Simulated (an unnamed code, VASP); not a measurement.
# TiFe: VASP beside the unnamed code

One calculation is typed for both programs; each brings its own data sets and cutoff. How far apart do they land? The cell is a member of a volume series, scaled by 0.985 from a relaxed one, so a pressure remains.

Calculated with the unnamed code; plane waves, with VASP 6.6.1 beside it; single point at LDA and single point at PBE.

**1. Set-up**

The structure is cubic, space group Pm-3m (No. 221). Conventional cell: a = 2.869 Å, b = 2.869 Å, c = 2.869 Å, α = 90.00°, β = 90.00°, γ = 90.00°. Fe has 8 Ti at 2.48 Å nearest. Nearest to Ti lie 8 Fe at 2.48 Å. Farther neighbours are not listed.

As a file:

```
Fe Ti
1.0
     2.86890    0.00000    0.00000
     0.00000    2.86890    0.00000
     0.00000    0.00000    2.86890
Fe Ti
1 1
Direct
  0.00000 0.00000 0.00000
  0.50000 0.50000 0.50000
```

**2. VASP: single point, LDA**

With cell and atoms fixed, the geometry can't cause a difference; cores, projectors, grids and the points listed under the comparison can.

Lines of VASP's logs that name or quote its potential files are left out.

The input asks for a relaxation, which ended at its first step since no free force or stress exceeded the threshold; so it serves as a single point.

Input file INCAR:

```
SYSTEM = TiFe
PREC = Accurate
ENCUT = 450
EDIFF = 1E-06
NELM = 100
ISMEAR = 1
SIGMA = 0.15
LREAL = .FALSE.
ALGO = Normal
GGA = CA
NBANDS = 20
ISPIN = 2
MAGMOM = 3 1
LASPH = .TRUE.
LMAXMIX = 4
LORBIT = 11
LWAVE = .FALSE.
LCHARG = .FALSE.
KPAR = 4
IBRION = 2
NSW = 30
ISIF = 4
EDIFFG = -0.01
```

Input file POSCAR:

```
TiFe
1.0
    2.8689049475      0.0000000000      0.0000000000
    0.0000000000      2.8689049475      0.0000000000
    0.0000000000      0.0000000000      2.8689049475
Fe Ti
1 1
Direct
    0.0000000000      0.0000000000      0.0000000000
    0.5000000000      0.5000000000      0.5000000000
```

Input file KPOINTS:

```
Automatic mesh
0
Gamma
16 16 16
0 0 0
```

PAW data sets: Fe and Ti_sv (LDA family, release 64).

Started as:

```bash
mpirun -np 4 vasp_std
```

Numbers of over 12 decimals in the logs are rounded to 6 here.

Log:

```text
[banner, memory and clock lines left out]
running    4 mpi-ranks, on    1 nodes
 distrk:  each k-point on    1 cores,    4 groups
 distr:  one band on    1 cores,    1 groups

 POSCAR found type information on POSCAR FeTi
 POSCAR found :  2 types and       2 ions
 LDA part: xc-table for (Slater(with rela. corr.)+CA(PZ))
 , standard interpolation
 POSCAR, INCAR and KPOINTS ok, starting setup
 FFT: planning ... GRIDC
 FFT: planning ... GRID_SOFT
 FFT: planning ... GRID
 WAVECAR not read
 entering main loop
       N       E                     dE             d eps       ncg     rms          rms(c)
DAV:   1     0.155073155753E+03    0.15507E+03   -0.90809E+03 14160   0.121E+03
DAV:   2    -0.647377478764E+01   -0.16155E+03   -0.15364E+03 13284   0.304E+02
DAV:   3    -0.194540607028E+02   -0.12980E+02   -0.12643E+02 20484   0.832E+01
DAV:   4    -0.199494629826E+02   -0.49540E+00   -0.49264E+00 15728   0.129E+01
DAV:   5    -0.199634537142E+02   -0.13991E-01   -0.13988E-01 15928   0.216E+00    0.208E+01
DAV:   6    -0.207746834692E+02   -0.81123E+00   -0.13965E+01 15092   0.497E+01    0.142E+01
DAV:   7    -0.200717049643E+02    0.70298E+00   -0.19099E+01 17252   0.428E+01    0.139E+01
DAV:   8    -0.189320828150E+02    0.11396E+01   -0.46166E+00 17124   0.203E+01    0.332E+00
DAV:   9    -0.189117505203E+02    0.20332E-01   -0.11263E-01 17920   0.312E+00    0.187E+00
DAV:  10    -0.189121547244E+02   -0.40420E-03   -0.51118E-02 15920   0.211E+00    0.803E-01
DAV:  11    -0.189110118675E+02    0.11429E-02   -0.71643E-03 16008   0.927E-01    0.245E-01
DAV:  12    -0.189113747608E+02   -0.36289E-03   -0.78075E-04 14788   0.230E-01    0.104E-01
DAV:  13    -0.189113464148E+02    0.28346E-04   -0.20549E-04 17488   0.105E-01    0.605E-02
DAV:  14    -0.189113281361E+02    0.18279E-04   -0.20273E-05 17872   0.353E-02    0.266E-02
DAV:  15    -0.189113244574E+02    0.36786E-05   -0.54781E-06 13932   0.200E-02    0.122E-02
DAV:  16    -0.189113246507E+02   -0.19326E-06   -0.92002E-07  8612   0.901E-03
   1 F= -.18911325E+02 E0= -.18911468E+02  d E =-.189113E+02  mag=    -0.0000
 curvature:   0.00 expect dE= 0.000E+00 dE for cont linesearch  0.000E+00
 trial: gam= 0.00000 g(F)=  0.000E+00 g(S)=  0.269E-32 ort = 0.000E+00 (trialstep = 0.100E+01)
 search vector abs. value=  0.100E-09
 reached required accuracy - stopping structural energy minimisation
```

Parts of OUTCAR (step 2):

```text
ion  position               nearest neighbor table
   1  0.000  0.000  0.000-   2 2.48   2 2.48   2 2.48   2 2.48   2 2.48   2 2.48   2 2.48   2 2.48

  LATTYP: Found a simple cubic cell.
 ALAT       =     2.8689049475

 Subroutine GETGRP returns: Found 48 space group operations
 (whereof 48 operations were pure point group operations)

The static configuration has the point symmetry O_h .

 Found    165 irreducible k-points:

   k-points           NKPTS =    165   k-points in BZ     NKDIM =    165   number of bands    NBANDS=     20

   dimension x,y,z NGX =    20 NGY =   20 NGZ =   20
   dimension x,y,z NGXF=    40 NGYF=   40 NGZF=   40

   ENCUT  =  450.0 eV  33.07 Ry    5.75 a.u.   4.96  4.96  4.96*2*pi/ulx,y,z

   NELECT =      20.0000    total number of electrons

 k-points in reciprocal lattice and weights: Automatic mesh
   0.00000000  0.00000000  0.00000000       0.000
   0.06250000  0.00000000  0.00000000       0.001
   0.12500000  0.00000000  0.00000000       0.001
   0.18750000  0.00000000  0.00000000       0.001
   0.25000000  0.00000000  0.00000000       0.001
   0.31250000  0.00000000  0.00000000       0.001
   0.37500000  0.00000000  0.00000000       0.001
   0.43750000  0.00000000  0.00000000       0.001
   0.50000000  0.00000000  0.00000000       0.001
[...]
0.50000000  0.50000000  0.43750000       0.001
   0.50000000  0.50000000  0.50000000       0.000

 average (electrostatic) potential at core
       1 -40.4745       2 -71.2878

 E-fermi :   9.2795

 spin component 1
 k-point     1 :       0.0000    0.0000    0.0000
  band No.  band energies     occupation
    ...
      6       5.0418      1.00000
      7       5.0418      1.00000
      8       8.1780      1.00000
      9       8.1780      1.00000
     10       8.1780      1.00000
     11      10.6494     -0.00000
     12      10.6494     -0.00000
     13      12.8384      0.00000
     14      12.8384      0.00000
     15      12.8384      0.00000
    ...

 k-point     2 :       0.0625    0.0000    0.0000
  band No.  band energies     occupation
    ...
      6       5.0841      1.00000
      7       5.0931      1.00000
      8       8.1718      1.00000
      9       8.1718      1.00000
     10       8.1982      1.00000
     11      10.5934     -0.00000
     12      10.6719     -0.00000
     13      12.7019      0.00000
     14      12.7019      0.00000
     15      12.8119      0.00000
    ...

 k-point     3 :       0.1250    0.0000    0.0000
  band No.  band energies     occupation
    ...
      6       5.2096      1.00000
      7       5.2387      1.00000
      8       8.1556      1.00000
      9       8.1557      1.00000
     10       8.2569      1.00000
     11      10.4283     -0.00000
     12      10.7331     -0.00000
     13      12.3439      0.00000
     14      12.3439      0.00000
     15      12.7353      0.00000
    ...

 k-point     4 :       0.1875    0.0000    0.0000
  band No.  band energies     occupation
    ...
      6       5.4140      1.00000
      7       5.4527      1.00000
      8       8.1359      1.00000
      9       8.1359      1.00000
     10       8.3488      1.00000
     11      10.1635     -0.00000
     12      10.8120     -0.00000
     13      11.8697     -0.00000
     14      11.8697     -0.00000
     15      12.6167      0.00000
    ...

 k-point     5 :       0.2500    0.0000    0.0000
  band No.  band energies     occupation
    ...
      6       5.6892      1.00000
      7       5.6922      1.00000
      8       8.1206      1.00000
      9       8.1206      1.00000
     10       8.4639      1.00000
     11       9.8154     -0.00000
     12      10.8678     -0.00000
     13      11.3724     -0.00000
     14      11.3724     -0.00000
     15      12.4700      0.00000
    ...

 k-point     6 :       0.3125    0.0000    0.0000
  band No.  band energies     occupation
    ...
      6       5.8975      1.00000
      7       6.0206      1.00000
      8       8.1166      1.00000
      9       8.1166      1.00000
     10       8.5879      1.00000
     11       9.4095     -0.00521
     12      10.8360     -0.00000
     13      10.9178     -0.00000
     14      10.9178     -0.00000
     15      12.3143      0.00000
    ...

  Total        0.5218417      0.5218417      0.5218417     -0.0000000     -0.0000000     -0.0000000
  in kB       35.4079571     35.4079571     35.4079571     -0.0000000     -0.0000000     -0.0000000
  external PRESSURE =      35.4079571 kB  Pullay stress =       0.0000000 kB

  energy-cutoff  :      450.00
  volume of cell :       23.61
      direct lattice vectors                 reciprocal lattice vectors
     2.868904947  0.000000000  0.000000000     0.348565051  0.000000000  0.000000000
     0.000000000  2.868904947  0.000000000     0.000000000  0.348565051  0.000000000
     0.000000000  0.000000000  2.868904947     0.000000000  0.000000000  0.348565051

 POSITION                                       TOTAL-FORCE (eV/Angst)
 -----------------------------------------------------------------------------------
      0.00000      0.00000      0.00000         0.000000      0.000000      0.000000
      1.43445      1.43445      1.43445         0.000000      0.000000      0.000000
 -----------------------------------------------------------------------------------
    total drift:                                0.000000      0.000000      0.000000

  FREE ENERGIE OF THE ION-ELECTRON SYSTEM (eV)
  ---------------------------------------------------
  free  energy   TOTEN  =       -18.9113246507 eV

  energy  without entropy=      -18.9117558316  energy(sigma->0) =      -18.91146838

 reached required accuracy - stopping structural energy minimisation

 total charge
# of ion       s       p       d       tot
------------------------------------------
    1        0.551   0.540   6.478   7.569
    2        2.288   6.235   2.012  10.535
--------------------------------------------------
tot          2.839   6.775   8.490  18.105

 magnetization (x)
# of ion       s       p       d       tot
------------------------------------------
    1       -0.000  -0.000   0.000   0.000
    2       -0.000  -0.000  -0.000  -0.000
--------------------------------------------------
tot         -0.000  -0.000   0.000   0.000

[... 6 further parts left out ...]
```

CONTCAR:

```
TiFe
   1.00000000000000
     2.8689049474999999    0.0000000000000000    0.0000000000000000
     0.0000000000000000    2.8689049474999999    0.0000000000000000
     0.0000000000000000    0.0000000000000000    2.8689049474999999
  Fe              Ti
     1     1
Direct
     0.0000000000000000    0.0000000000000000    0.0000000000000000
     0.5000000000000000    0.5000000000000000    0.5000000000000000
```

The moments of the start collapse, so the state is non-magnetic; other starts or orders were not tried. The run keeps the 48 symmetry operations of its start, so it cannot find a distortion of lower symmetry.

**3. The unnamed code: single point, LDA**

The unnamed code runs on its default PAW (the set named soft_2) files.

The same cell, functional (in two slightly different forms), mesh and smearing now go to the unnamed code, which takes its cutoff from its data sets.

Input file input.yaml:

```yaml
crystal:
  lattice:
    - [2.86890495, 0.0, 0.0]
    - [0.0, 2.86890495, 0.0]
    - [0.0, 0.0, 2.86890495]
  atoms:
    - { symbol: Fe, position: [0.0, 0.0, 0.0], spin: 3.0 }
    - { symbol: Ti, position: [0.5, 0.5, 0.5], spin: 1.0 }
hamiltonian:
  xc: lda
  pseudopotentials: { kind: paw }
magnetization:
  spin_polarized: true
kpoints:
  mp_grid: { grid: [16, 16, 16] }
scf:
  occupations: { method: methfessel_paxton, width: 0.15 }
  n_extra_bands: 8
output:
  forces: true
  stress: true
  eigenvalues: true
  write_density: true
  write_potential: true
  elf: true
  volumetric_format: npy
```

Started as:

```bash
dft run input.yaml --threads 2 --pin off --max-ram 4608MiB --backend cpu --events-out ev --progress --plain --runs-dir out
```

Log:

```text
scf.n_extra_bands = 8 over 14 filled bands (N_el = 28.0): the run solves 22 bands
Engine: dft, aarch64-unknown-linux-gnu
Pseudopotentials: kind: paw
Pseudopotential: Fe, paw, valence charge 16, recommended cutoff 420 eV (normal), Fe.paw
Pseudopotential: Ti, paw, valence charge 12, recommended cutoff 420 eV (normal), Ti.paw
Functional definition: SPW92
  exchange = slater_x
  correlation = pw_c
Crystal: 2 atoms, lattice volume = 23.613 Å³
Basis set: ecut = 420 eV, 461 PW (Γ)
Bands: 22, of which v1, the nominal top of the filled ones, is band 14 counted from 1 (13 counted from 0)
Symmetry: 48 space group operations
Space group: Pm-3m (ITA 221), of the structure as read, at distance tolerance 2.9e-5 Å
Magnetic group: BNS 221.92 (UNI 1594), of the structure as read, at distance tolerance 2.9e-5 Å
k-points: 165 of 4096
Non-local potential: Fe, projectors of the file, l = 0: 3, l = 1: 2, l = 2: 3, l = 3: 1
Non-local potential: Ti, projectors of the file, l = 0: 3, l = 1: 2, l = 2: 3, l = 3: 1
PAW form: soft (Blöchl's): semilocal exchange-correlation on the pseudo side does not see the compensation charge
PAW frozen core: Fe, regenerated for the run's functional, and the local potential with it (the file was generated under x = pbe(κ = 0.804, μ = 0.219515), c = pbe(β = 0.066725))
PAW frozen core: Ti, regenerated for the run's functional, and the local potential with it (the file was generated under x = pbe(κ = 0.804, μ = 0.219515), c = pbe(β = 0.066725))
PAW one-centre angular grid: Fe, 590 points (default); XC on 64 Gauss nodes
PAW one-centre angular grid: Ti, 590 points (default); XC on 64 Gauss nodes
Initial density: superposition of atomic densities (chi_scale 0.1, normalization cell)
Starting moments: Σ|m| = 4 μB on 2 of 2 sites
Initial wavefunctions: pseudopotential atomic-orbital guess
Functional: x = slater, c = lda
SCF iter   1: F=—  HF=-6873.299653 eV  |F-HF|=—  |Δ(HF+E_count)|=         —  Δρ=2.99e-1 (↑2.99e-1 ↓1.73e-1)  dr2=3.63e0  dr2_m=1.16e1  M=0.034 μB ∫|m|=0.133 μB  β_m=0.30  ethr=3.10e-3  ⟨swp⟩=4.6  Hψ=26508  notcnv=0
Mixer restart at iter 1: flushing history
preconditioner: auto → none  [metal: Δε(μ)=0.015 eV  Ē_g=8.142 eV  σ=0.150 eV  W_gap=0.06  n_scr=6 (ndim 8)  ℏωp=26.5 eV  f_vac=0.000  D(μ)=0.33/eV (n_scr^D=0)  sad-step TF]
SCF iter   2: F=—  HF=-6871.077142 eV  |F-HF|=—  |Δ(HF+E_count)|=    2.22e0  Δρ=1.79e-1 (↑1.79e-1 ↓1.55e-1)  dr2=8.29e-1  dr2_m=5.80e0  M=0.030 μB ∫|m|=0.106 μB  β_m=0.59  ethr=3.10e-3  ⟨swp⟩=2.4  Hψ=14076  notcnv=0  defer=740
SCF iter   3: F=—  HF=-6873.406065 eV  |F-HF|=—  |Δ(HF+E_count)|=    2.33e0  Δρ=1.61e-1 (↑1.61e-1 ↓1.11e-1)  dr2=1.48e1  dr2_m=1.80e-1  M=0.012 μB ∫|m|=0.054 μB  β_m=0.42  ethr=2.96e-3  ⟨swp⟩=3.9  Hψ=17857  notcnv=0  defer=732
SCF iter   4: F=—  HF=-6871.224663 eV  |F-HF|=—  |Δ(HF+E_count)|=    2.18e0  Δρ=1.23e-2 (↑3.07e-3 ↓1.23e-2)  dr2=2.66e-2  dr2_m=6.85e-3  M=0.004 μB ∫|m|=0.037 μB  β_m=0.47  ethr=2.96e-3  ⟨swp⟩=3.2  Hψ=17897  notcnv=0  defer=787
SCF iter   5: F=—  HF=-6871.308555 eV  |F-HF|=—  |Δ(HF+E_count)|=   8.39e-2  Δρ=7.76e-3 (↑5.65e-3 ↓7.76e-3)  dr2=3.24e-2  dr2_m=4.30e-4  M=0.002 μB ∫|m|=0.024 μB  β_m=0.73  ethr=9.51e-5  ⟨swp⟩=2.1  Hψ=13316  notcnv=0  defer=724
SCF iter   6: F=—  HF=-6871.339051 eV  |F-HF|=—  |Δ(HF+E_count)|=   3.05e-2  Δρ=1.62e-3 (↑5.52e-4 ↓1.62e-3)  dr2=9.49e-4  dr2_m=6.86e-5  M=0.000 μB ∫|m|=0.005 μB  β_m=0.79  ethr=9.51e-5  ⟨swp⟩=2.0  Hψ=11104  notcnv=0  defer=724
SCF iter   7: F=—  HF=-6871.338997 eV  |F-HF|=—  |Δ(HF+E_count)|=   5.43e-5  Δρ=3.75e-4 (↑3.75e-4 ↓1.94e-4)  dr2=4.65e-5  dr2_m=3.45e-6  M=0.000 μB ∫|m|=0.003 μB  β_m=0.87  ethr=3.39e-6  ⟨swp⟩=2.2  Hψ=9641  notcnv=0  defer=724
SCF iter   8: F=—  HF=-6871.335747 eV  |F-HF|=—  |Δ(HF+E_count)|=         —  Δρ=1.95e-4 (↑1.95e-4 ↓1.28e-4)  dr2=9.41e-6  dr2_m=6.93e-7  M=0.000 μB ∫|m|=0.002 μB  β_m=0.87  ethr=1.66e-7  ⟨swp⟩=2.0  Hψ=9162  notcnv=0  defer=724
Mixer restart at iter 8: flushing history
iteration 8: the input's own smearing fills from here on; a Gaussian of 0.15 eV has filled iterations ahead of it
SCF iter   9: F=—  HF=-6871.335784 eV  |F-HF|=—  |Δ(HF+E_count)|=   3.65e-5  S|Δr|=    0.00e0  Δρ=8.64e-4 (↑7.83e-4 ↓8.64e-4)  dr2=6.27e-4  dr2_m=3.62e-7  M=0.000 μB ∫|m|=0.002 μB  β_m=0.40  ethr=3.36e-8  ⟨swp⟩=2.0  Hψ=11282  notcnv=0  defer=724  recentre
SCF iter  10: F=—  HF=-6871.335754 eV  |F-HF|=—  |Δ(HF+E_count)|=   3.01e-5  S|Δr|=    0.00e0  Δρ=4.36e-4 (↑4.36e-4 ↓3.39e-4)  dr2=1.42e-4  dr2_m=5.13e-7  M=0.000 μB ∫|m|=0.002 μB  β_m=0.32  ethr=3.36e-8  ⟨swp⟩=2.0  Hψ=11282  notcnv=0  defer=724
SCF iter  11: F=—  HF=-6871.335745 eV  |F-HF|=—  |Δ(HF+E_count)|=   8.42e-6  S|Δr|=    0.00e0  Δρ=5.62e-5 (↑5.62e-5 ↓3.57e-5)  dr2=1.74e-7  dr2_m=3.49e-7  M=0.000 μB ∫|m|=0.002 μB  β_m=0.43  ethr=3.36e-8  ⟨swp⟩=2.0  Hψ=8341  notcnv=0  defer=724
SCF iter  12: F=—  HF=-6871.335745 eV  |F-HF|=—  |Δ(HF+E_count)|=   8.71e-8  S|Δr|=    0.00e0  Δρ=3.29e-5 (↑2.24e-5 ↓3.29e-5)  dr2=3.53e-8  dr2_m=1.44e-7  M=0.000 μB ∫|m|=0.001 μB  β_m=0.72  ethr=3.57e-10  ⟨swp⟩=11.5  Hψ=43011  notcnv=0
SCF iter  13: F=—  HF=-6871.335745 eV  |F-HF|=—  |Δ(HF+E_count)|=   6.88e-8  S|Δr|=    0.00e0  Δρ=4.46e-6 (↑4.46e-6 ↓3.33e-6)  dr2=2.97e-9  dr2_m=2.32e-9  M=0.000 μB ∫|m|=0.000 μB  β_m=0.73  ethr=1.26e-10  ⟨swp⟩=6.9  Hψ=33470  notcnv=0
SCF iter  14: F=-6871.335745 eV  HF=-6871.335745 eV  |F-HF|=9.51e-10  |Δ(HF+E_count)|=  1.40e-10  S|Δr|=    0.00e0  Δρ=1.25e-6 (↑1.25e-6 ↓1.11e-6)  dr2=1.05e-9  dr2_m=5.15e-12  M=0.000 μB ∫|m|=0.000 μB  ethr=1.06e-11  ⟨swp⟩=6.0  Hψ=29055  notcnv=0
SCF 1 converged in 14 iterations: F = -6871.335745 eV  dr2 = 1.05e-9
  greatest PAW one-centre occupation: 1.001 electrons in one spin orbital (limit 2), on the Fe atom at site 0 (counted from 0), in its partial waves of l = 1
WARN: the starting moments were not kept: the SCF closed with an absolute magnetisation of 1.1e-6 μB, where they sum to 4 μB in size (2 sites). That is at most 0.1 of that sum. Measured as dr2_m measures the in/out step, that magnetisation stands 5.5e-13 eV from none, at or under the dr2_threshold of 1.0e-7 eV: it is no larger than a step whose dr2_m would equal this threshold. The system may hold no moment; this SCF [...]
this state was not tested for a lower state beside it, because cold or Methfessel-Paxton smearing, or corrected tetrahedra, fill the levels in a way that the test cannot read (fill_not_monotonic; see scf.lower_state_search)
SCF converged after 14 iterations
Magnetization: 0.0000 μB (14.0000 up, 14.0000 down)
Absolute magnetization: 0.0000 μB (∫|ρ↑−ρ↓|, with the PAW one-centre terms)
Spin contamination: 0.0000 ħ² per cell (⟨S²⟩ above its minimum at these occupations)
Per-site moments (μB) at R_I (Å): [(-3.7075288148745955e-7, 1.024875), (2.583144648205086e-7, 1.024875)]
Free energy (F): -6871.335745 eV
Harris-Foulkes:  -6871.335745 eV  (|F-HF|=9.51e-10)
Internal energy: -6871.336426 eV  (E = F + TS)
E sigma→0 (E₀):  -6871.335915 eV
Entropy (-TS):   0.000681 eV (0.340 meV/atom)
Fermi energy:    18.947399 eV
--- Per-component energies (eV) ---
  E_band       = -295.189242
  E_kinetic    = 636.277820
  E_local      = -2776.976257  (includes V_loc(G=0)·N_el)
  E_nonlocal   = 228.980366
  E_hartree    = 1182.529603
  E_xc         = -218.086643
  E_vxc        = -278.851452  (∫ρ·V_xc dr)
  E_paw        = -2303.772712  (= ΣΔE_a)
  E_vpaw       = -469.681185  (= ΣTr[D̂ρ^β])
  E_aug_tail   = 0.000895  (compensation charges beyond the density's cutoff)
  E_ewald      = -3621.016983
  E_core_change = 0.727486  (= ΣΔE_core)
  E_smearing   = 0.000681  (= −TS)
  E_closure    = -0.000000  (closes the sum)
  Σ components = -6871.335745   (vs F -6871.335745, Δ=0.00e0)
--- Forces (eV/Å), atoms counted from 1 ---
  atom   1  Fe    -0.00000000     0.00000000     0.00000000
  atom   2  Ti     0.00000000    -0.00000000     0.00000000
  max |Σ_I F_I| component: 1.68e-29 eV/Å
--- Stress (GPa, compression-positive) ---
        4.127831      -0.000000       0.000000
       -0.000000       4.127831       0.000000
        0.000000       0.000000       4.127831
  P = ⅓ Tr σ = 4.1278 GPa (41.278 kbar)
--- Band table (eV; the first three rows and the last of 330) ---
  k-point 0 ↑: bands = [... 10 lower, 14.6965, 17.8483, 17.8483, 17.8483, 20.3350, 20.3350, 22.5319, 22.5319, ... 4 higher]
  k-point 1 ↑: bands = [... 10 lower, 14.7479, 17.8420, 17.8420, 17.8686, 20.2781, 20.3576, 22.3932, 22.3932, ... 4 higher]
  k-point 2 ↑: bands = [... 10 lower, 14.8933, 17.8256, 17.8256, 17.9279, 20.1107, 20.4190, 22.0302, 22.0302, ... 4 higher]
  k-point 164 ↓: bands = [... 10 lower, 16.6943, 16.8341, 16.8341, 16.8341, 19.0282, 19.0282, 22.8424, 22.8424, ... 4 higher]
```

Wall time 19 s (2 threads of Arm Neoverse N1, shared host); peak memory 0.44 GiB; 35 s of CPU time.

Reading the cycles: dr2 is the Hartree energy of the density residual (eV), the measure of convergence; HF is the Harris–Foulkes estimate of the energy, which meets the free energy F at convergence.

The run ends at a pressure of 4.13 GPa.

**4. Comparison**

Known differences besides the PAW data sets themselves: the two LDA forms differ slightly; the data sets hold 28 valence electrons in the unnamed code (default PAW (the set named soft_2) files) and 20 in VASP; the cutoff is 420 eV in the unnamed code and 450 eV in VASP; the unnamed code makes its cores anew for this functional, VASP keeps those of its LDA data sets. Total energies have different zeros and are not compared.

Both answers:

```csv
quantity,unnamed code,VASP,difference
pressure (GPa),4.13,3.54,+0.59
```

The unnamed code's pressure holds a Pulay correction of 0.15 GPa; VASP's holds none.

(Continued in part 2 of 2.)

[Lines on the potential files, build, host, timing and source positions are cut from VASP's logs without a mark.]

[Logs are printed without paths, hosts, clocks, repeated set-up lines and the standing remarks that a program may print on its own settings, such as how far it seeks lower states.]

[Hosts, paths, dates, database ids (printed as entryN), source tags and the programs' standing remarks are cut or masked in the printed files.]
